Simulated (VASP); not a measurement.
# LaS (Fm-3m) in VASP: single point with r2SCAN

Aim: the single point of LaS with r2SCAN.

Everything below comes from runs of VASP 6.6.1. Logs are shortened: lines on timing, memory, paths and dates and some standing lists are left out, and cuts for length are marked.

## (1) The cell of the first run

The structure is cubic, space group Fm-3m (No. 225). The conventional cell has a = 5.889 Å, b = 5.889 Å, c = 5.889 Å, α = 90.00°, β = 90.00°, γ = 90.00°. La (site symmetry m-3m) has 6 S at 2.94 Å within 3.9 Å. S (site symmetry m-3m) has 6 La at 2.94 Å within 3.9 Å.

## (2) Single point, r2SCAN

Contents of POSCAR:

```
LaS
1.0
    4.1637998365      0.0000000000      0.0000000000
    0.0000000000      5.8885021998      0.0000000000
    2.0818999183      2.9442510999      2.0818999183
La S
1 1
Direct
    0.0000000000      0.0000000000      0.0000000000
    0.0000000000      0.5000000000      0.0000000000
```

Contents of INCAR.step1:

```
SYSTEM = LaS
PREC = Accurate ; ENCUT = 520
ISMEAR = 0 ; SIGMA = 0.1
LREAL = .False. ; LASPH = .True.
NELM = 80 ; NBANDS = 16
ISYM = 0 ; GGA = PE
ALGO = Normal ; EDIFF = 1E-4
LWAVE = .True. ; LCHARG = .False.
```

Contents of INCAR.step2:

```
SYSTEM = LaS
PREC = Accurate ; ENCUT = 520
EDIFF = 1E-6 ; ISMEAR = 0
SIGMA = 0.1 ; LREAL = .False.
LASPH = .True. ; NELM = 80
ALGO = Normal ; ISIF = 2
LWAVE = .False. ; LCHARG = .False.
METAGGA = R2SCAN ; LMIXTAU = .True.
NBANDS = 16 ; ISYM = 0
ISTART = 1
```

Contents of KPOINTS:

```
Automatic mesh
0
Gamma
  8 6 16
  0 0 0
```

Potentials or basis: VASP PAW PBE potentials, release 64 (La, S).

The run is started by

```bash
$ cat potpaw_PBE.64/La/POTCAR potpaw_PBE.64/S/POTCAR > POTCAR
$ cp INCAR.step1 INCAR
$ mpirun -np 1 vasp_std > vasp.out
$ cp INCAR.step2 INCAR
$ mpirun -np 1 vasp_std > vasp.out
```

OUTCAR:

```text
SYSTEM = LaS
   PREC = Accurate
   ENCUT = 520
   EDIFF = 1E-6
   ISMEAR = 0
   LREAL = .False.
   LASPH = .True.
   NELM = 80
   ISIF = 2
   METAGGA = R2SCAN
   ISYM = 0
   ISTART = 1

 ion  position               nearest neighbor table
   1  0.000  0.000  0.000-   2 2.94   2 2.94   2 2.94   2 2.94   2 2.94   2 2.94
   2  0.000  0.500  0.000-   1 2.94   1 2.94   1 2.94   1 2.94   1 2.94   1 2.94

IMPORTANT INFORMATION: All symmetrisations will be switched off!
NOSYMM: (Re-)initialisation of all symmetry stuff for point group C_1.

----------------------------------------------------------------------------------------

                                     Primitive cell

  volume of cell :      51.0452

  direct lattice vectors                    reciprocal lattice vectors
     4.163799836  0.000000000  0.000000000     0.240165243  0.000000000 -0.240165243
     0.000000000  5.888502200  0.000000000     0.000000000  0.169822472 -0.240165243
     2.081899918  2.944251100  2.081899918     0.000000000  0.000000000  0.480330486

  length of vectors
     4.163799836  5.888502200  4.163799837     0.339644944  0.294141150  0.480330486

  position of ions in fractional coordinates (direct lattice)
     0.000000000  0.000000000  0.000000000
     0.000000000  0.500000000  0.000000000

  ion indices of the primitive-cell ions
   primitive index   ion index
                 1           1
                 2           2

----------------------------------------------------------------------------------------

 KPOINTS: Automatic mesh

Automatic generation of k-mesh.
 Grid dimensions read from file:
 generate k-points for:    8    6   16

 Generating k-lattice:

  Cartesian coordinates                     Fractional coordinates (reciprocal lattice)
     0.030020655  0.000000000 -0.030020655     0.125000000  0.000000000  0.000000000
     0.000000000  0.028303745 -0.040027541     0.000000000  0.166666667  0.000000000
     0.000000000  0.000000000  0.030020655     0.000000000  0.000000000  0.062500000

  Length of vectors
     0.042455618  0.049023525  0.030020655

  Shift w.r.t. Gamma in fractional coordinates (k-lattice)
     0.000000000  0.000000000  0.000000000

 -----------------------------------------------------------------------------
|                                                                             |
[... 69 lines left out ...]
   NELM   =     80;   NELMIN=  2; NELMDL=  0     # of ELM steps
   EDIFF  = 0.1E-05   stopping-criterion for ELM
   LREAL  =      F    real-space projection
   EDIFFG = 0.1E-04   stopping-criterion for IOM
   NSW    =      0    number of steps for IOM
   IBRION =     -1    ionic relax: 0-MD 1-quasi-New 2-CG
   NFREE  =      0    steps in history (QN), initial steepest desc. (CG)
   ISIF   =      2    stress and relaxation
   ISYM   =      0    0-nonsym 1-usesym 2-fastsym
   POTIM  = 0.5000    time-step for ionic-motion
   TEBEG  =    0.0;   TEEND  =   0.0 temperature during run
   PSTRESS=    0.0 pullay stress
   NELECT =      17.0000    total number of electrons
   NUPDOWN=      -1.0000    fix difference up-down
   EMIN   =  10.00;   EMAX   =-10.00  energy-range for DOS
   EFERMI =   0.00;   METHOD = LEGACY
   ISMEAR =     0;   SIGMA  =   0.10  broadening in eV -4-tet -1-fermi 0-gaus
   EFERMI_NEDOS =   21; number of points for ismear=-14 and -15
   IALGO  =     38    algorithm
   IMIX   =      4    mixing-type and parameters
     AMIX     =   0.40;   BMIX     =  1.00
     AMIX_MAG =   1.60;   BMIX_MAG =  1.00
  volume/ion in A,a.u.               =      25.52       172.23
  Fermi-wavevector in a.u.,A,eV,Ry     =   1.134766  2.144397 17.520137  1.287694
  Thomas-Fermi vector in A             =   2.271470
   LORBIT       =      0    0 simple, 1 ext, 2 COOP (PROOUT), +10 PAW based schemes
   METAGGA = R2SCAN    functional components
   LHFCALC =     F    Hartree Fock is set to
   AEXX    =    0.0000 exact exchange contribution
   IVDW    =     0    specifies the selected vdW correction
   LEPSILON=     F    determine dielectric tensor
   LRPA    =     F    only Hartree local field effects (RPA)
 non-spin polarized calculation
 Gauss-broadening in eV      SIGMA  =   0.10
  energy-cutoff  :      520.00
  volume of cell :       51.05
 maximum number of plane-waves:      1393
   NGX = 15   NGY = 21   NGZ = 15

 number of electron      17.0000000 magnetization

 Free energy of the ion-electron system (eV)
  ---------------------------------------------------
  ext. energy  EPLUGINS =         0.00000000
  ---------------------------------------------------
  free energy    TOTEN  =       -42.63783934 eV

  energy without entropy =      -42.63280759  energy(sigma->0) =      -42.63532346

 E-fermi :   8.9949     XC(G=0): -10.5083

 val. band max:        8.9884638693   @ k =  -0.1250   0.1667   0.2500
 cond. band min:       8.9964055011   @ k =  -0.1250   0.1667   0.0625
 fundamental gap:      0.0079416318
 Fermi energy:         8.9948592816

 k-point     1 :       0.0000    0.0000    0.0000
  band No.  band energies     occupation
      1     -25.5067      2.00000
      2      -8.6022      2.00000
      3      -8.6006      2.00000
      4      -8.5998      2.00000
      5      -5.7808      2.00000
      6       5.2851      2.00000
[... 433 lines left out ...]
      3      -8.8982      2.00000
      4      -8.6531      2.00000
      5      -4.6943      2.00000
      6       3.3027      2.00000
[... 8 lines left out ...]
     15      11.1535      0.00000
     16      11.7699      0.00000

 [... further k-points ...]

------------------------ aborting loop because EDIFF is reached ----------------------------------------

  FORCE on cell =-STRESS in cart. coord.  units (eV):
  Direction    XX          YY          ZZ          XY          YZ          ZX
  --------------------------------------------------------------------------------------
  -------------------------------------------------------------------------------------
  Total       -0.0495644     -0.0362563     -0.1377678      0.0000087     -0.0072238     -0.0000234
  in kB       -1.5556989     -1.1379935     -4.3241792      0.0002740     -0.2267357     -0.0007343
  external PRESSURE =      -2.3392905 kB  Pullay stress =       0.0000000 kB

 VOLUME and BASIS-vectors are now :
 -----------------------------------------------------------------------------
  energy-cutoff  :      520.00
  volume of cell :       51.05
      direct lattice vectors                 reciprocal lattice vectors
     4.163799836  0.000000000  0.000000000     0.240165243  0.000000000 -0.240165243
     0.000000000  5.888502200  0.000000000     0.000000000  0.169822472 -0.240165243
     2.081899918  2.944251100  2.081899918     0.000000000  0.000000000  0.480330486

 POSITION                                       TOTAL-FORCE (eV/Angst)
 -----------------------------------------------------------------------------------
      0.00000      0.00000      0.00000        -0.000000      0.000001      0.000000
      0.00000      2.94425      0.00000         0.000000     -0.000001     -0.000000
 -----------------------------------------------------------------------------------
    total drift:                               -0.000002      0.000002     -0.000000

  FREE ENERGIE OF THE ION-ELECTRON SYSTEM (eV)
  ---------------------------------------------------
  free  energy   TOTEN  =       -42.6378393407 eV

  energy  without entropy=      -42.6328075885  energy(sigma->0) =      -42.63532346
```

OSZICAR.step1:

```text
N       E                     dE             d eps       ncg     rms          rms(c)
DAV:   1     0.138377703731E+03    0.13838E+03   -0.60498E+03 12688   0.138E+03
DAV:   2     0.281844694542E+01   -0.13556E+03   -0.11854E+03 15472   0.205E+02
DAV:   3    -0.127546044267E+02   -0.15573E+02   -0.15140E+02 17432   0.100E+02
DAV:   4    -0.134975523561E+02   -0.74295E+00   -0.73290E+00 21664   0.176E+01
DAV:   5    -0.135212520863E+02   -0.23700E-01   -0.23688E-01 17200   0.276E+00    0.479E+00
DAV:   6    -0.133486076772E+02    0.17264E+00   -0.54898E-01 18240   0.337E+00    0.341E+00
DAV:   7    -0.133467709834E+02    0.18367E-02   -0.13016E-01 20248   0.243E+00    0.164E+00
DAV:   8    -0.133532048392E+02   -0.64339E-02   -0.23293E-02 21984   0.131E+00    0.259E-01
DAV:   9    -0.133529235101E+02    0.28133E-03   -0.29575E-03 21536   0.568E-01    0.100E-01
DAV:  10    -0.133529048867E+02    0.18623E-04   -0.24343E-04 16984   0.119E-01
   1 F= -.13352905E+02 E0= -.13350250E+02  d E =-.531031E-02
```

It took 63 min on 1 thread of Oxide Virtual Turin-like, shared host; peak memory 0.5 GiB.

What came out:

```yaml
Free_energy: -42.6378 eV
Pressure: -0.2 GPa
Band_gap_on_the_k_mesh: zero (an odd number of electrons rules out a gap without spin polarisation)
```

Caveat: the PAW data sets were made with another functional, which shifts forces and pressure a little; spin-orbit coupling is left out, which moves the levels of the heavy elements; an odd number of electrons without spin polarisation forces a metal; a magnetic or distorted state may lie lower.
